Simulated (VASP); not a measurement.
# Al15SiN16 (a cell with a defect) in VASP: settings compared, part 2 of 3

VASP 6.6.1. The steps go on from the part before.

### 3 Single point, PBE

INCAR

```
SYSTEM = Al15SiN16
ALGO = Normal
EDIFF = 1E-6
ENCUT = 520
GGA = PE
GGA_COMPAT = .False.
ISIF = 2
ISMEAR = 0
LASPH = .True.
LCHARG = .False.
LREAL = Auto
LWAVE = .False.
NBANDS = 86
NELECT = 130.0
NELM = 120
PREC = Accurate
SIGMA = 0.01
```

KPOINTS

```
Automatic mesh
0
Gamma
  1 1 1
  0.25 0.25 0.25
```

POSCAR

```
Al15SiN16
1.0
    6.2595139128      0.0000000578      0.0000000000
   -3.1297570064      5.4208980350      0.0000000000
    0.0000000000      0.0000000000     10.0348065929
Al Si N
15 1 16
Direct
    0.3443848831      0.1529369703      0.2589027886
    0.3337102011      0.1648997331      0.7481420603
    0.1644548804      0.3341122245      1.0108531027
    0.3402391872      0.6931480073      0.2577131044
    0.1797119031      0.8375493624      0.4917878326
    0.3352126529      0.6692503651      0.7499457203
    0.1622676366      0.8339197050      0.9953389793
    0.8044432473      0.1573146490      0.2578875827
    0.6597072494      0.3183826511      0.4916721470
    0.8293311385      0.1639155455      0.7499109777
    0.6640532512      0.3358740799      0.9953354048
    0.8296388531      0.6678402865      0.2437237150
    0.6691081615      0.8292521601      0.4985298824
    0.8342421903      0.6638453063      0.7443956358
    0.6659426563      0.8321256343      0.9986370037
    0.1656030567      0.3325797868      0.5118825220
    0.3140721410      0.1820972373      0.4535788012
    0.1640599501      0.3338621352      0.1991452729
    0.3280889895      0.1698122072      0.9357161209
    0.1660812279      0.3326105146      0.6894491216
    0.3237682972      0.6351697967      0.4557947926
    0.1527062568      0.8294472334      0.1793460946
    0.3298513494      0.6667849224      0.9379479991
    0.1699153519      0.8320914614      0.6858619847
    0.8626438053      0.1755756788      0.4555400103
    0.6676604148      0.3443432044      0.1794367309
    0.8319010030      0.1685880245      0.9379354174
    0.6658182369      0.3286723085      0.6857582935
    0.8346782383      0.6632697282      0.4368327191
    0.6674998289      0.8303734530      0.1855178108
    0.8302684286      0.6677881152      0.9312111478
    0.6687956119      0.8308211678      0.6888611874
```

Potentials or basis: VASP PAW PBE potentials, release 64 (Al, Si, N).

Launch:

```bash
> cat potpaw_PBE.64/Al/POTCAR potpaw_PBE.64/Si/POTCAR potpaw_PBE.64/N/POTCAR > POTCAR
> mpirun -np 1 vasp_std > vasp.out
```

OUTCAR:

```text
SYSTEM = Al15SiN16
   EDIFF = 1E-6
   ENCUT = 520
   GGA = PE
   ISIF = 2
   ISMEAR = 0
   LASPH = .True.
   LREAL = Auto
   NELECT = 130.0
   NELM = 120
   PREC = Accurate

 ion  position               nearest neighbor table
   1  0.344  0.153  0.259-  26 1.93  22 1.94  17 1.98  18 2.05   4 2.87   8 2.87   9 2.89   5 2.90
                            12 3.14  12 3.14   7 3.16  11 3.17   3 3.17  16 3.20
   2  0.334  0.165  0.748-  19 1.88  28 1.91  24 1.91  20 1.91  16 2.99  11 3.06   7 3.06  10 3.11
                             6 3.11   9 3.12   5 3.13  14 3.13  14 3.13   6 3.15  10 3.15   3 3.21
   3  0.164  0.334  0.011-  18 1.89  19 1.93  27 1.95  23 1.95  11 3.13   7 3.13  15 3.13  15 3.13
                             7 3.14  11 3.14   4 3.15   8 3.16   1 3.17   6 3.19  10 3.19   2 3.21
   4  0.340  0.693  0.258-  30 1.92  22 1.93  21 2.01  18 2.03   1 2.87   5 2.87   8 2.91  13 3.01
                            12 3.12  15 3.15  12 3.15   3 3.15   7 3.15  16 3.21   8 3.35
   5  0.180  0.838  0.492-  21 1.92  17 1.92  24 1.95  29 1.95   4 2.87   1 2.90   9 3.01  13 3.09
                            16 3.12   2 3.13   6 3.13  12 3.13  16 3.15  14 3.15  13 3.17   9 3.25
   6  0.335  0.669  0.750-  23 1.89  24 1.89  32 1.91  20 1.92  16 3.01   7 3.07  15 3.07  10 3.09
                            13 3.11   2 3.11  14 3.12   5 3.13  14 3.14   2 3.15  10 3.16   3 3.19
   7  0.162  0.834  0.995-  22 1.85  23 1.90  31 1.91  19 1.92   2 3.06   6 3.07  12 3.08  14 3.08
                            15 3.10  11 3.12   3 3.13   3 3.14  11 3.14   4 3.15  15 3.16   1 3.16
   8  0.804  0.157  0.258-  30 1.92  26 1.93  25 2.01  18 2.04   1 2.87   9 2.87   4 2.91  13 3.00
                            12 3.12  15 3.15  12 3.15  11 3.15   3 3.16  16 3.21   4 3.35
   9  0.660  0.318  0.492-  25 1.92  17 1.93  28 1.95  29 1.95   8 2.87   1 2.89   5 3.01  13 3.09
                             2 3.12  12 3.13  16 3.13  10 3.13  16 3.14  14 3.15  13 3.17   5 3.25
  10  0.829  0.164  0.750-  27 1.89  28 1.89  32 1.91  20 1.92  16 3.00  11 3.07  15 3.08   6 3.09
                             2 3.11  13 3.11  14 3.11   9 3.13  14 3.15   2 3.15   6 3.16   3 3.19
  11  0.664  0.336  0.995-  26 1.85  27 1.91  31 1.91  19 1.92   2 3.06  10 3.07  12 3.07  14 3.08
                            15 3.10   7 3.12   3 3.13   7 3.14   3 3.14   8 3.15  15 3.16   1 3.17
  12  0.830  0.668  0.244-  30 1.85  22 1.87  26 1.87  29 1.94  15 3.03  11 3.07   7 3.08  13 3.10
                             8 3.12   4 3.12   9 3.13   5 3.13   1 3.14   1 3.14   4 3.15   8 3.15
  13  0.669  0.829  0.499-  29 1.90  32 1.91  21 1.93  25 1.93   8 3.00   4 3.01  14 3.05   5 3.09
                             9 3.09  12 3.10   6 3.11  10 3.11  16 3.13  16 3.13   9 3.17   5 3.17
[... 240 lines left out ...]

 Free energy of the ion-electron system (eV)
  ---------------------------------------------------
  ext. energy  EPLUGINS =         0.00000000
  ---------------------------------------------------
  free energy    TOTEN  =      -228.77501704 eV

  energy without entropy =     -228.77501704  energy(sigma->0) =     -228.77501704

 E-fermi :  10.1793     XC(G=0): -10.9272

 val. band max:       10.0895899102   @ k =   0.5000  -0.2500   0.2500
 cond. band min:      11.2805611768   @ k =  -0.2500  -0.2500   0.2500
 fundamental gap:      1.1909712666
 Fermi energy:        10.1793208681

 k-point     1 :       0.2500    0.2500    0.2500
  band No.  band energies     occupation
      1      -9.3968      2.00000
      2      -8.4234      2.00000
      3      -8.1883      2.00000
      4      -8.0179      2.00000
      5      -7.8198      2.00000
      6      -7.5990      2.00000
[... 469 lines left out ...]
     76      12.9258      0.00000
     77      13.0907      0.00000
 [bands above 77 left out]

------------------------ aborting loop because EDIFF is reached ----------------------------------------

  FORCE on cell =-STRESS in cart. coord.  units (eV):
  Direction    XX          YY          ZZ          XY          YZ          ZX
  --------------------------------------------------------------------------------------
  -------------------------------------------------------------------------------------
  Total        7.6141744      4.9206926     20.1990052     -2.4037558     -0.4371612      0.6811836
  in kB       35.8271737     23.1534634     95.0429061    -11.3104547     -2.0569859      3.2051910
  external PRESSURE =      51.3411810 kB  Pullay stress =       0.0000000 kB

 VOLUME and BASIS-vectors are now :
 -----------------------------------------------------------------------------
  energy-cutoff  :      520.00
  volume of cell :      340.50
      direct lattice vectors                 reciprocal lattice vectors
     6.259513913  0.000000058  0.000000000     0.159756813  0.092235641  0.000000000
    -3.129757006  5.420898035  0.000000000    -0.000000002  0.184471279  0.000000000
     0.000000000  0.000000000 10.034806593     0.000000000  0.000000000  0.099653141

 POSITION                                       TOTAL-FORCE (eV/Angst)
 -----------------------------------------------------------------------------------
      1.67703      0.82906      2.59804         0.088416     -0.062441     -0.092272
      1.57277      0.89390      7.50746         0.088074     -0.097420     -0.010598
     -0.01628      1.81119      0.10891        -0.123825      0.053234     -0.001360
     -0.03965      3.75748      2.58610         0.128077      0.017783      0.071462
     -1.49642      4.54027      4.93500        -0.097351     -0.035124      0.047934
      0.00368      3.62794      7.52556         0.102753     -0.051169      0.016314
[... 24 lines left out ...]
      3.10706      3.62001      9.34452         0.088286     -0.056334     -0.005033
      1.58607      4.50380      6.91259        -0.202454      0.072723     -0.052317
 -----------------------------------------------------------------------------------
    total drift:                               -0.008973      0.001715      0.014321

  FREE ENERGIE OF THE ION-ELECTRON SYSTEM (eV)
  ---------------------------------------------------
  free  energy   TOTEN  =      -228.7750170435 eV

  energy  without entropy=     -228.7750170435  energy(sigma->0) =     -228.77501704
```

OSZICAR:

```text
N       E                     dE             d eps       ncg     rms          rms(c)
DAV:   1     0.561601902378E+03    0.56160E+03   -0.60954E+04  1032   0.137E+03
DAV:   2    -0.208667333231E+03   -0.77027E+03   -0.74457E+03  1316   0.272E+02
DAV:   3    -0.264387571839E+03   -0.55720E+02   -0.55332E+02  1248   0.779E+01
DAV:   4    -0.265279755837E+03   -0.89218E+00   -0.88859E+00  1248   0.105E+01
DAV:   5    -0.265297755327E+03   -0.17999E-01   -0.17983E-01  1248   0.148E+00    0.346E+01
DAV:   6    -0.228854573364E+03    0.36443E+02   -0.15812E+02  1200   0.356E+01    0.128E+01
DAV:   7    -0.228943859382E+03   -0.89286E-01   -0.50284E+00  1208   0.738E+00    0.818E+00
DAV:   8    -0.228783767706E+03    0.16009E+00   -0.44585E-01  1240   0.271E+00    0.180E+00
DAV:   9    -0.228770826800E+03    0.12941E-01   -0.77024E-02  1296   0.115E+00    0.582E-01
DAV:  10    -0.228774767458E+03   -0.39407E-02   -0.39023E-02  1240   0.658E-01    0.360E-01
DAV:  11    -0.228774548795E+03    0.21866E-03   -0.68001E-03  1248   0.347E-01    0.168E-01
DAV:  12    -0.228775013461E+03   -0.46467E-03   -0.20367E-03  1248   0.182E-01    0.453E-02
DAV:  13    -0.228775022138E+03   -0.86764E-05   -0.27259E-04  1248   0.662E-02    0.297E-02
DAV:  14    -0.228775016096E+03    0.60414E-05   -0.49723E-05  1248   0.277E-02    0.171E-02
DAV:  15    -0.228775016657E+03   -0.56033E-06   -0.18868E-05  1200   0.145E-02    0.445E-03
DAV:  16    -0.228775017044E+03   -0.38693E-06   -0.31312E-06  1016   0.704E-03
   1 F= -.22877502E+03 E0= -.22877502E+03  d E =-.105769E-37
```

stdout:

```text
POSCAR found type information on POSCAR AlSiN
 POSCAR found :  3 types and      32 ions
 scaLAPACK will be used
 LDA part: xc-table for (Slater+PW92), standard interpolation
 POSCAR, INCAR and KPOINTS ok, starting setup
 FFT: planning ... GRIDC
 FFT: planning ... GRID_SOFT
 FFT: planning ... GRID
 WAVECAR not read
 entering main loop
 the old and the new charge density differ
 old charge density:   129.00000 new  130.00000
    0.346E+01
```

Run time: 4.7 min. Hardware: 1 thread of AMD EPYC 9R45 (Zen 5), shared host; peak memory 0.44 GiB.

What came out:

* Free energy: -228.7750 eV
* Largest force: 0.333 eV/Å

Forces on the atoms (eV/Å):
```
Al   0.088 -0.062 -0.092
Al   0.088 -0.097 -0.011
Al  -0.124  0.053 -0.001
Al   0.128  0.018  0.071
Al  -0.097 -0.035  0.048
Al   0.103 -0.051  0.016
Al  -0.111 -0.010 -0.013
Al   0.051 -0.098  0.040
Al  -0.028  0.100  0.053
Al   0.117 -0.067  0.031
Al  -0.024  0.076 -0.001
Al   0.147 -0.100 -0.019
Al  -0.217  0.159 -0.123
Al   0.118 -0.029 -0.001
Al  -0.121  0.096  0.016
Si   0.002 -0.038  0.001
N   -0.013  0.066  0.316
N   -0.099  0.052 -0.040
N    0.151 -0.070  0.063
N   -0.073  0.033 -0.034
N   -0.117 -0.056 -0.131
N   -0.058 -0.007  0.168
N    0.179 -0.106 -0.038
N   -0.194  0.090  0.018
N    0.043  0.080 -0.091
N   -0.010  0.095  0.168
N    0.139 -0.099 -0.034
N   -0.143  0.113  0.015
N    0.240 -0.143 -0.010
N   -0.052  0.021 -0.329
N    0.088 -0.056 -0.005
N   -0.202  0.073 -0.052
```

Caveat: the k points lie up to 1.16 Å⁻¹ apart; the cell carries a net charge on a neutralising background, which shifts energy and pressure; the cell is charged against a uniform background, so pressure and absolute levels hang on convention.

### 4 Single point, PBE

INCAR

```
SYSTEM = Al15SiN16
PREC = Accurate ; ENCUT = 520
EDIFF = 1E-6 ; ISMEAR = 0
SIGMA = 0.01 ; LREAL = Auto
LASPH = .True. ; NELM = 120
ALGO = Normal ; ISIF = 2
LWAVE = .False. ; LCHARG = .True.
GGA = PE ; LELF = .True.
LVHAR = .True. ; NBANDS = 86
NELECT = 128.0 ; GGA_COMPAT = .False.
```

KPOINTS is that of step 3.

POSCAR

```
Al15SiN16
1.0
    6.2595139128      0.0000000578      0.0000000000
   -3.1297570064      5.4208980350      0.0000000000
    0.0000000000      0.0000000000     10.0348065929
Al Si N
15 1 16
Direct
    0.3326724275      0.1672470299      0.2476081869
    0.3351356297      0.1649412329      0.7498620278
    0.1667353357      0.3332585904      0.9995901706
    0.3326286389      0.6638208263      0.2475814817
    0.1608473993      0.8301198726      0.5018470329
    0.3354842773      0.6690556351      0.7497025702
    0.1670545335      0.8332913390      0.9998698295
    0.8360852218      0.1672128561      0.2475181731
    0.6698634806      0.3391531036      0.5018030947
    0.8311765666      0.1647160869      0.7497441478
    0.6666160667      0.3328488555      0.9998918282
    0.8337081901      0.6661675074      0.2486733229
    0.6695077980      0.8305007971      0.5018794212
    0.8339421506      0.6660280953      0.7522685377
    0.6666832554      0.8332630273      0.9998490528
    0.1669833701      0.3329744640      0.5010312046
    0.3245375798      0.1752663462      0.4429016150
    0.1681405635      0.3316711640      0.1892739967
    0.3316473888      0.1682019630      0.9387686418
    0.1682382111      0.3317164550      0.6792967434
    0.3233666501      0.6508328810      0.4429882361
    0.1696416359      0.8324060356      0.1917918967
    0.3317429540      0.6664735877      0.9385703503
    0.1677947481      0.8314461683      0.6894278953
    0.8492015033      0.1767925385      0.4429869479
    0.6674853748      0.3302463178      0.1918127027
    0.8333999523      0.1681364087      0.9386121389
    0.6683591241      0.3320956865      0.6894157349
    0.8321387326      0.6678404318      0.4391573225
    0.6675096379      0.8322758289      0.1915771463
    0.8323139657      0.6675647001      0.9412783591
    0.6687365128      0.8314411476      0.6892367945
```

Launch:

```bash
> cat potpaw_PBE.64/Al/POTCAR potpaw_PBE.64/Si/POTCAR potpaw_PBE.64/N/POTCAR > POTCAR
> mpirun -np 1 vasp_std > vasp.out
```

Wall time 5.1 min (1 thread of AMD EPYC 9R45 (Zen 5), shared host); peak memory 0.44 GiB.

It converged, with:

| Item | Value |
| --- | --- |
| Free energy | -250.4035 eV |
| Largest force | 0.229 eV/Å |

Forces in eV/Å, atoms in the order of the input:
```
Al   0.122 -0.074 -0.007
Al   0.091 -0.065 -0.004
Al  -0.117  0.062  0.003
Al   0.117 -0.073  0.006
Al  -0.103  0.025  0.010
Al   0.100 -0.070  0.015
Al  -0.115  0.056  0.013
Al   0.116 -0.065  0.016
Al  -0.079  0.072  0.015
Al   0.095 -0.060  0.010
Al  -0.111  0.070  0.011
Al   0.129 -0.072 -0.005
Al  -0.119  0.074 -0.015
Al   0.104 -0.062 -0.006
Al  -0.117  0.062  0.002
Si  -0.132  0.077  0.014
N    0.135 -0.069 -0.026
N   -0.168  0.105 -0.001
N    0.171 -0.094 -0.029
N   -0.132  0.085  0.004
N    0.211 -0.044 -0.009
N   -0.185  0.102 -0.012
N    0.172 -0.095  0.009
N   -0.173  0.109 -0.019
N    0.146 -0.175 -0.014
N   -0.181  0.109 -0.014
N    0.173 -0.093  0.006
N   -0.163  0.105 -0.020
N    0.187 -0.107 -0.001
N   -0.183  0.110  0.021
N    0.176 -0.101 -0.005
N   -0.170  0.095  0.029
```

Levels at points of the mesh, in eV from the Fermi level:
```
           k point  band 62  band 63  band 64  band 65  band 66  band 67
(0.25, 0.25, 0.25)    -0.41    -0.28    -0.10     5.62     5.86     6.22
```

Caveat: the k points lie up to 1.16 Å⁻¹ apart; the cell carries a net charge on a neutralising background, which shifts energy and pressure; the cell is charged against a uniform background, so pressure and absolute levels hang on convention.

### 5 Single point, r2SCAN

POSCAR

```
Al15SiN16
1.0
    6.2595139128      0.0000000578      0.0000000000
   -3.1297570064      5.4208980350      0.0000000000
    0.0000000000      0.0000000000     10.0348065929
Al Si N
15 1 16
Direct
    0.3443848831      0.1529369703      0.2589027886
    0.3337102011      0.1648997331      0.7481420603
    0.1644548804      0.3341122245      1.0108531027
    0.3402391872      0.6931480073      0.2577131044
    0.1797119031      0.8375493624      0.4917878326
    0.3352126529      0.6692503651      0.7499457203
    0.1622676366      0.8339197050      0.9953389793
    0.8044432473      0.1573146490      0.2578875827
    0.6597072494      0.3183826511      0.4916721470
    0.8293311385      0.1639155455      0.7499109777
    0.6640532512      0.3358740799      0.9953354048
    0.8296388531      0.6678402865      0.2437237150
    0.6691081615      0.8292521601      0.4985298824
    0.8342421903      0.6638453063      0.7443956358
    0.6659426563      0.8321256343      0.9986370037
    0.1656030567      0.3325797868      0.5118825220
    0.3140721410      0.1820972373      0.4535788012
    0.1640599501      0.3338621352      0.1991452729
    0.3280889895      0.1698122072      0.9357161209
    0.1660812279      0.3326105146      0.6894491216
    0.3237682972      0.6351697967      0.4557947926
    0.1527062568      0.8294472334      0.1793460946
    0.3298513494      0.6667849224      0.9379479991
    0.1699153519      0.8320914614      0.6858619847
    0.8626438053      0.1755756788      0.4555400103
    0.6676604148      0.3443432044      0.1794367309
    0.8319010030      0.1685880245      0.9379354174
    0.6658182369      0.3286723085      0.6857582935
    0.8346782383      0.6632697282      0.4368327191
    0.6674998289      0.8303734530      0.1855178108
    0.8302684286      0.6677881152      0.9312111478
    0.6687956119      0.8308211678      0.6888611874
```

INCAR.step1

```
PREC     = Accurate       # precision mode
ENCUT    = 580            # plane-wave cutoff, eV
ISMEAR   = -1             # smearing method
SIGMA    = 0.01           # smearing width, eV
LREAL    = Auto         
LASPH    = True           # aspherical terms in the spheres
NELM     = 120            # most SCF steps
NBANDS   = 86             # bands
NELECT   = 130.0        
GGA      = PE             # functional
ALGO     = Normal         # electronic algorithm
EDIFF    = 1E-5           # SCF threshold, eV
LWAVE    = True           # write WAVECAR
LCHARG   = False          # write CHGCAR
GGA_COMPAT= False
```

INCAR.step2

```
PREC     = Accurate       # precision mode
ENCUT    = 580            # plane-wave cutoff, eV
EDIFF    = 1E-6           # SCF threshold, eV
ISMEAR   = -1             # smearing method
SIGMA    = 0.01           # smearing width, eV
LREAL    = Auto         
LASPH    = True           # aspherical terms in the spheres
NELM     = 120            # most SCF steps
ALGO     = Normal         # electronic algorithm
ISIF     = 2              # what is computed and relaxed
LWAVE    = False          # write WAVECAR
LCHARG   = False          # write CHGCAR
METAGGA  = R2SCAN         # meta-GGA
LMIXTAU  = True         
NBANDS   = 86             # bands
NELECT   = 130.0        
ISTART   = 1            
GGA_COMPAT= False
```

KPOINTS is that of step 4.

Launch:

```bash
> cat potpaw_PBE.64/Al/POTCAR potpaw_PBE.64/Si/POTCAR potpaw_PBE.64/N/POTCAR > POTCAR
> cp INCAR.step1 INCAR
> mpirun -np 1 vasp_std > vasp.out
> cp INCAR.step2 INCAR
> mpirun -np 1 vasp_std > vasp.out
```

Wall time 17 min (1 thread of AMD EPYC 9R45 (Zen 5), shared host); peak memory 0.55 GiB.

The run converged. Its results:

```
Free energy   : -297.6984 eV
Largest force : 0.478 eV/Å
```

Forces on the atoms (eV/Å):
```
Al   0.202 -0.131 -0.049
Al   0.078 -0.093  0.007
Al  -0.127  0.053 -0.001
Al   0.138  0.139  0.091
Al  -0.084 -0.018  0.014
Al   0.100 -0.061  0.012
Al  -0.110 -0.012  0.057
Al  -0.052 -0.166  0.059
Al  -0.034  0.077  0.019
Al   0.127 -0.065  0.029
Al  -0.019  0.077  0.070
Al   0.152 -0.102 -0.100
Al  -0.220  0.159 -0.118
Al   0.104 -0.020  0.005
Al  -0.132  0.106  0.072
Si   0.034 -0.052 -0.104
N   -0.129  0.138  0.439
N   -0.115  0.061 -0.135
N    0.181 -0.085  0.040
N   -0.073  0.033 -0.108
N   -0.130 -0.164 -0.047
N   -0.118 -0.049  0.126
N    0.187 -0.093 -0.072
N   -0.188  0.098  0.052
N    0.131  0.141 -0.008
N   -0.004  0.171  0.126
N    0.128 -0.111 -0.069
N   -0.146  0.103  0.050
N    0.231 -0.138 -0.023
N    0.004 -0.012 -0.372
N    0.098 -0.062 -0.011
N   -0.213  0.076 -0.049
```

Levels at points of the mesh, in eV from the Fermi level:
| k point | band 63 | band 64 | band 65 | band 66 | band 67 | band 68 |
| --- | --- | --- | --- | --- | --- | --- |
| (0.25, 0.25, 0.25) | -4.96 | -4.76 | -0.30 | 1.25 | 1.51 | 1.83 |

Caveat: the k points lie up to 1.16 Å⁻¹ apart; the cell carries a net charge on a neutralising background, which shifts energy and pressure; the cell is charged against a uniform background, so pressure and absolute levels hang on convention; the PAW data sets were made with another functional, which shifts forces and pressure a little.

(Continued in part 3 of 3.)
